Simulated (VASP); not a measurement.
# EuHg2 (P6/mmm) in VASP: single point with LDA+U

Aim: the single point of EuHg2 with LDA+U.

Everything below comes from runs of VASP 6.6.1. Logs are shortened: lines on timing, memory, paths and dates and some standing lists are left out, and cuts for length are marked.

**1. The cell of the first run**

Symmetry: P6/mmm, No. 191, hexagonal system. Conventional cell: a = 4.970 Å, b = 4.970 Å, c = 3.705 Å, α = 90.00°, β = 90.00°, γ = 120.00°. Within 4.5 Å of Eu (site symmetry 6/mmm) lie 12 Hg at 3.42 Å and 2 Eu at 3.71 Å. Hg (site symmetry -6m2) has 5 Hg at 2.87 to 3.71 Å and 6 Eu at 3.42 Å within 3.8 Å.

**2. Single point, LDA+U, collinear spin, ferromagnetic start**

INCAR

```
SYSTEM = EuHg2
  ALGO = Normal
  EDIFF = 1E-6
  ENCUT = 550
  GGA = CA
  GGA_COMPAT = .False.
  ISIF = 2
  ISMEAR = -1
  ISPIN = 2
  LASPH = .True.
  LCHARG = .False.
  LDAU = .True.
  LDAUJ = 0 0
  LDAUL = 3 -1
  LDAUPRINT = 1
  LDAUTYPE = 2
  LDAUU = 2 0
  LMAXMIX = 6
  LORBIT = 11
  LREAL = .False.
  LWAVE = .False.
  MAGMOM = 7 0 0
  NBANDS = 40
  NELM = 200
  PREC = Accurate
  SIGMA = 0.05
```

KPOINTS

```
k-points
0
Gamma
  6 6 7
  0 0 0
```

POSCAR

```
EuHg2
1.0
    4.9700000000      0.0000000000      0.0000000000
   -2.4850000000      4.3041462568      0.0000000000
    0.0000000000      0.0000000000      3.7050000000
Eu Hg
1 2
Direct
    0.0000000000      0.0000000000      0.0000000000
    0.3333333333      0.6666666667      0.5000000000
    0.6666666667      0.3333333333      0.5000000000
```

Potentials or basis: VASP PAW PBE potentials, release 64 (Eu, Hg_sv_GW).

Started as:

```
> cat potpaw_PBE.64/Eu/POTCAR potpaw_PBE.64/Hg_sv_GW/POTCAR > POTCAR
> mpirun -np 1 vasp_std > vasp.out
```

OUTCAR:

```text
SYSTEM = EuHg2
   EDIFF = 1E-6
   ENCUT = 550
   GGA = CA
   ISIF = 2
   ISMEAR = -1
   ISPIN = 2
   LASPH = .True.
   LORBIT = 11
   LREAL = .False.
   NELM = 200
   PREC = Accurate

 ion  position               nearest neighbor table
   1  0.000  0.000  0.000-   2 3.42   3 3.42   2 3.42   3 3.42   2 3.42   2 3.42   3 3.42   3 3.42
                             3 3.42   3 3.42   2 3.42   2 3.42
   2  0.333  0.667  0.500-   3 2.87   3 2.87   3 2.87   1 3.42   1 3.42   1 3.42   1 3.42   1 3.42
                             1 3.42
   3  0.667  0.333  0.500-   2 2.87   2 2.87   2 2.87   1 3.42   1 3.42   1 3.42   1 3.42   1 3.42
                             1 3.42

  LATTYP: Found a hexagonal cell.
 ALAT       =     4.9700000000
 C/A-ratio  =     0.7454728370

  Lattice vectors:

 A1 = (   4.9700000000,   0.0000000000,   0.0000000000)
 A2 = (  -2.4850000000,   4.3041462568,   0.0000000000)
 A3 = (   0.0000000000,   0.0000000000,   3.7050000000)

Analysis of symmetry for initial positions (statically):
=====================================================================
 Subroutine PRICEL returns:
 Original cell was already a primitive cell.

 Routine SETGRP: Setting up the symmetry group for a
 hexagonal supercell.

 Subroutine GETGRP returns: Found 24 space group operations
 (whereof 24 operations were pure point group operations)
 out of a pool of 24 trial point group operations.

The static configuration has the point symmetry D_6h.

Analysis of symmetry for dynamics (positions and initial velocities):
=====================================================================
 Subroutine PRICEL returns:
 Original cell was already a primitive cell.

 Routine SETGRP: Setting up the symmetry group for a
 hexagonal supercell.

 Subroutine GETGRP returns: Found 24 space group operations
 (whereof 24 operations were pure point group operations)
 out of a pool of 24 trial point group operations.

The dynamic configuration has the point symmetry D_6h.

Analysis of structural, dynamic, and magnetic symmetry:
=====================================================================
 Subroutine PRICEL returns:
 Original cell was already a primitive cell.

 Routine SETGRP: Setting up the symmetry group for a
 hexagonal supercell.

 Subroutine GETGRP returns: Found 24 space group operations
 (whereof 24 operations were pure point group operations)
 out of a pool of 24 trial point group operations.

The overall configuration has the point symmetry D_6h.

 Subroutine INISYM returns: Found 24 space group operations
 (whereof 24 operations are pure point group operations),
 and found     1 'primitive' translations

----------------------------------------------------------------------------------------
[... 127 lines left out ...]
   IVDW    =     0    specifies the selected vdW correction
   LEPSILON=     F    determine dielectric tensor
   LRPA    =     F    only Hartree local field effects (RPA)
 spin polarized calculation
  energy-cutoff  :      550.00
  volume of cell :       79.26
 maximum number of plane-waves:      2348
 NGX is ok and might be reduce to    40
   NGX = 19   NGY = 19   NGZ = 15

atom =   1  type =  1  l = 3

 onsite density matrix

spin component  1

  0.9560 -0.0000 -0.0000  0.0000 -0.0000 -0.0000  0.0000
 -0.0000  0.9543 -0.0000 -0.0000  0.0000 -0.0000  0.0000
 -0.0000 -0.0000  0.9573 -0.0000 -0.0000  0.0000  0.0000
  0.0000 -0.0000 -0.0000  0.9655  0.0000 -0.0000  0.0000
 -0.0000  0.0000 -0.0000  0.0000  0.9573 -0.0000 -0.0000
 -0.0000 -0.0000  0.0000 -0.0000 -0.0000  0.9543 -0.0000
  0.0000  0.0000  0.0000  0.0000 -0.0000 -0.0000  0.9648

spin component  2

  0.0009 -0.0000 -0.0000 -0.0000  0.0000 -0.0000  0.0000
 -0.0000  0.0017 -0.0000  0.0000  0.0000 -0.0000  0.0000
 -0.0000 -0.0000  0.0010  0.0000 -0.0000  0.0000 -0.0000
 -0.0000  0.0000  0.0000  0.0007  0.0000 -0.0000 -0.0000
  0.0000  0.0000 -0.0000  0.0000  0.0010 -0.0000 -0.0000
 -0.0000 -0.0000  0.0000 -0.0000 -0.0000  0.0017 -0.0000
  0.0000  0.0000 -0.0000 -0.0000 -0.0000 -0.0000  0.0009

 occupancies and eigenvectors

  o =  0.0007  v =  0.0000  0.0000  0.0000  0.0000  0.0000  0.0000  0.0000  0.0000 -0.0000 -0.0000  1.0000  0.0000  0.0000  0.0000      0.0000  0.0000  0.0000  0.0000  0.0000  0.0000  0.0000  0.0000  0.0000  0.0000  0.0000  0.0000  0.0000  0.0000
  o =  0.0009  v =  0.0000  0.0000  0.0000  0.0000  0.0000  0.0000  0.0000 -0.0000 -0.0000  0.0000 -0.0000  0.0000  0.0000  1.0000      0.0000  0.0000  0.0000  0.0000  0.0000  0.0000  0.0000  0.0000  0.0000  0.0000  0.0000  0.0000  0.0000  0.0000
  o =  0.0009  v =  0.0000  0.0000  0.0000  0.0000  0.0000  0.0000  0.0000  1.0000  0.0000  0.0000 -0.0000 -0.0000  0.0000  0.0000      0.0000  0.0000  0.0000  0.0000  0.0000  0.0000  0.0000  0.0000  0.0000  0.0000  0.0000  0.0000  0.0000  0.0000
  o =  0.0010  v =  0.0000  0.0000  0.0000  0.0000  0.0000  0.0000  0.0000  0.0000 -0.0000 -1.0000 -0.0000 -0.0001  0.0000  0.0000      0.0000  0.0000  0.0000  0.0000  0.0000  0.0000  0.0000  0.0000  0.0000  0.0000  0.0000  0.0000  0.0000  0.0000
  o =  0.0010  v =  0.0000  0.0000  0.0000  0.0000  0.0000  0.0000  0.0000 -0.0000  0.0000  0.0001  0.0000 -1.0000 -0.0000  0.0000      0.0000  0.0000  0.0000  0.0000  0.0000  0.0000  0.0000  0.0000  0.0000  0.0000  0.0000  0.0000  0.0000  0.0000
  o =  0.0017  v =  0.0000  0.0000  0.0000  0.0000  0.0000  0.0000  0.0000 -0.0000  0.0003  0.0000 -0.0000 -0.0000  1.0000 -0.0000      0.0000  0.0000  0.0000  0.0000  0.0000  0.0000  0.0000  0.0000  0.0000  0.0000  0.0000  0.0000  0.0000  0.0000
  o =  0.0017  v =  0.0000  0.0000  0.0000  0.0000  0.0000  0.0000  0.0000  0.0000 -1.0000 -0.0000 -0.0000 -0.0000  0.0003 -0.0000      0.0000  0.0000  0.0000  0.0000  0.0000  0.0000  0.0000  0.0000  0.0000  0.0000  0.0000  0.0000  0.0000  0.0000
  o =  0.9543  v =  0.0000  0.0720  0.0000  0.0000 -0.0000  0.9974  0.0000  0.0000  0.0000  0.0000  0.0000  0.0000  0.0000  0.0000      0.0000  0.0000  0.0000  0.0000  0.0000  0.0000  0.0000  0.0000  0.0000  0.0000  0.0000  0.0000  0.0000  0.0000
  o =  0.9543  v = -0.0000 -0.9974 -0.0000  0.0000  0.0000  0.0720  0.0000  0.0000  0.0000  0.0000  0.0000  0.0000  0.0000  0.0000      0.0000  0.0000  0.0000  0.0000  0.0000  0.0000  0.0000  0.0000  0.0000  0.0000  0.0000  0.0000  0.0000  0.0000
  o =  0.9560  v =  1.0000 -0.0000  0.0000 -0.0000  0.0000 -0.0000 -0.0000  0.0000  0.0000  0.0000  0.0000  0.0000  0.0000  0.0000      0.0000  0.0000  0.0000  0.0000  0.0000  0.0000  0.0000  0.0000  0.0000  0.0000  0.0000  0.0000  0.0000  0.0000
  o =  0.9573  v = -0.0000 -0.0000  1.0000  0.0000  0.0000  0.0000  0.0000  0.0000  0.0000  0.0000  0.0000  0.0000  0.0000  0.0000      0.0000  0.0000  0.0000  0.0000  0.0000  0.0000  0.0000  0.0000  0.0000  0.0000  0.0000  0.0000  0.0000  0.0000
  o =  0.9573  v =  0.0000 -0.0000  0.0000 -0.0000 -1.0000 -0.0000 -0.0000  0.0000  0.0000  0.0000  0.0000  0.0000  0.0000  0.0000      0.0000  0.0000  0.0000  0.0000  0.0000  0.0000  0.0000  0.0000  0.0000  0.0000  0.0000  0.0000  0.0000  0.0000
  o =  0.9648  v =  0.0000  0.0000 -0.0000 -0.0000 -0.0000 -0.0000  1.0000  0.0000  0.0000  0.0000  0.0000  0.0000  0.0000  0.0000      0.0000  0.0000  0.0000  0.0000  0.0000  0.0000  0.0000  0.0000  0.0000  0.0000  0.0000  0.0000  0.0000  0.0000
  o =  0.9655  v =  0.0000  0.0000 -0.0000  1.0000 -0.0000 -0.0000  0.0000  0.0000  0.0000  0.0000  0.0000  0.0000  0.0000  0.0000      0.0000  0.0000  0.0000  0.0000  0.0000  0.0000  0.0000  0.0000  0.0000  0.0000  0.0000  0.0000  0.0000  0.0000

 number of electron      57.0000013 magnetization       7.0721635

 Free energy of the ion-electron system (eV)
  ---------------------------------------------------
  ext. energy  EPLUGINS =         0.00000000
  ---------------------------------------------------
  free energy    TOTEN  =       -14.85195521 eV

  energy without entropy =      -14.82821572  energy(sigma->0) =      -14.84008547

 E-fermi :   4.7355     XC(G=0): -11.0944

 val. band max:        4.7334638328   @ k =   0.1667   0.0000   0.4286
 cond. band min:       4.7404241397   @ k =   0.5000   0.0000   0.0000
 fundamental gap:      0.0069603069
 Fermi energy:         4.7355090373

 spin component 1

 k-point     1 :       0.0000    0.0000    0.0000
  band No.  band energies     occupation
      1    -110.2738      1.00000
      2    -110.2697      1.00000
      3     -58.8228      1.00000
      4     -58.8228      1.00000
      5     -58.7906      1.00000
      6     -58.7806      1.00000
[... 2057 lines left out ...]
     39      11.7292      0.00000
     40      12.3852      0.00000

 [... further k-points ...]

------------------------ aborting loop because EDIFF is reached ----------------------------------------

  FORCE on cell =-STRESS in cart. coord.  units (eV):
  Direction    XX          YY          ZZ          XY          YZ          ZX
  --------------------------------------------------------------------------------------
  -------------------------------------------------------------------------------------
  Total       -1.9479248     -1.9479248     -1.2341114      0.0000000     -0.0000000      0.0000000
  in kB      -39.3777723    -39.3777723    -24.9478619      0.0000000     -0.0000000      0.0000000
  external PRESSURE =     -34.5678022 kB  Pullay stress =       0.0000000 kB

 VOLUME and BASIS-vectors are now :
 -----------------------------------------------------------------------------
  energy-cutoff  :      550.00
  volume of cell :       79.26
      direct lattice vectors                 reciprocal lattice vectors
     4.970000000  0.000000000  0.000000000     0.201207243  0.116167056  0.000000000
    -2.485000000  4.304146257  0.000000000     0.000000000  0.232334112  0.000000000
     0.000000000  0.000000000  3.705000000     0.000000000  0.000000000  0.269905533

 POSITION                                       TOTAL-FORCE (eV/Angst)
 -----------------------------------------------------------------------------------
      0.00000      0.00000      0.00000         0.000000      0.000000      0.000000
     -0.00000      2.86943      1.85250         0.000000      0.000000      0.000000
      2.48500      1.43472      1.85250        -0.000000      0.000000     -0.000000
 -----------------------------------------------------------------------------------
    total drift:                               -0.000000      0.000000      0.000000

  FREE ENERGIE OF THE ION-ELECTRON SYSTEM (eV)
  ---------------------------------------------------
  free  energy   TOTEN  =       -14.8519552150 eV

  energy  without entropy=      -14.8282157202  energy(sigma->0) =      -14.84008547

 total charge

# of ion       s       p       d       f       tot
--------------------------------------------------
    1        2.039   5.690   0.280   6.708  14.717
    2        2.622   6.439   8.794   0.006  17.861
    3        2.622   6.439   8.794   0.006  17.861
--------------------------------------------------
tot          7.283  18.569  17.869   6.720  50.440

 magnetization (x)

# of ion       s       p       d       f       tot
--------------------------------------------------
    1       -0.006  -0.085   0.063   6.693   6.666
    2       -0.011   0.018  -0.001   0.000   0.006
    3       -0.011   0.018  -0.001   0.000   0.006
--------------------------------------------------
tot         -0.027  -0.049   0.061   6.694   6.678
```

It took 5.2 min on 1 thread of Intel Xeon Platinum 8375C at 2.90GHz (Ice Lake), shared host; peak memory 0.3 GiB.

Results:

```yaml
Free_energy: -14.8520 eV
Pressure: -3.5 GPa
Net_moment: 7.07 μB per cell
Site_moments: Eu +6.67; Hg +0.01 μB
Valence_electrons_inside_the_program's_atomic_spheres: Eu 14.72; Hg 17.86
```

Stress tensor (GPa, compression positive):
```
-3.94  0.00  0.00
 0.00 -3.94  0.00
 0.00  0.00 -2.49
```

Eigenvalues of the final occupation matrices:
| site | spin | trace | eigenvalues |
| --- | --- | --- | --- |
| site 1 f | 1 | 6.71 | 0.95 0.95 0.96 0.96 0.96 0.96 0.97 |
| site 1 f | 2 | 0.01 | 0.00 0.00 0.00 0.00 0.00 0.00 0.00 |

Caveat: the cell stands under tension; the PAW data sets were made with another functional, which shifts forces and pressure a little; spin-orbit coupling is left out, which moves the levels of the heavy elements.
